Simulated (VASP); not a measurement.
A run of VASP 6.6.1:

Contents of INCAR:

```
SYSTEM = LaRu2
PREC     = Accurate       ! precision mode
ENCUT    = 600            ! plane-wave cutoff, eV
EDIFF    = 1E-6           ! SCF threshold, eV
ISMEAR   = -1             ! smearing method
SIGMA    = 0.05           ! smearing width, eV
LREAL    = .False.        ! projectors in reciprocal space
LASPH    = .True.         ! aspherical terms in the spheres
NELM     = 100            ! most SCF steps
ALGO     = Normal         ! electronic algorithm
ISIF     = 3              ! what is computed and relaxed
LWAVE    = .False.        ! write WAVECAR
LCHARG   = .False.        ! write CHGCAR
GGA      = PE             ! functional
IVDW     = 12             ! dispersion correction
IBRION   = 2              ! ionic algorithm
NSW      = 60             ! ionic steps
EDIFFG   = -0.02          ! ionic threshold
```

Contents of KPOINTS:

```
regular mesh
0
Gamma
  6 6 6
  0 0 0
```

The input POSCAR:

```
LaRu2
1.0
    0.0000000000      3.8550000000      3.8550000000
    3.8550000000      0.0000000000      3.8550000000
    3.8550000000      3.8550000000      0.0000000000
La Ru
2 4
Direct
    0.7500000000      0.7500000000      0.7500000000
    0.5000000000      0.5000000000      0.5000000000
    0.1250000000      0.6250000000      0.1250000000
    0.1250000000      0.1250000000      0.6250000000
    0.6250000000      0.1250000000      0.1250000000
    0.1250000000      0.1250000000      0.1250000000
```

Potentials or basis: VASP PAW PBE potentials, release 64 (La, Ru_pv).

The run is started by

```bash
$ cat potpaw_PBE.64/La/POTCAR potpaw_PBE.64/Ru_pv/POTCAR > POTCAR
$ mpirun -np 1 vasp_std > vasp.out
```

Hardware: 1 thread of AMD EPYC 9R45 96-Core Processor (Zen 5) (shared host).

Q: Estimate the wall time of this run.

A: Wall time 6.3 min on 1 thread of AMD EPYC 9R45 96-Core Processor (Zen 5), on a shared host, peak memory 0.36 GiB. Counts: scf iterations 39, k points 16, ion steps 3.
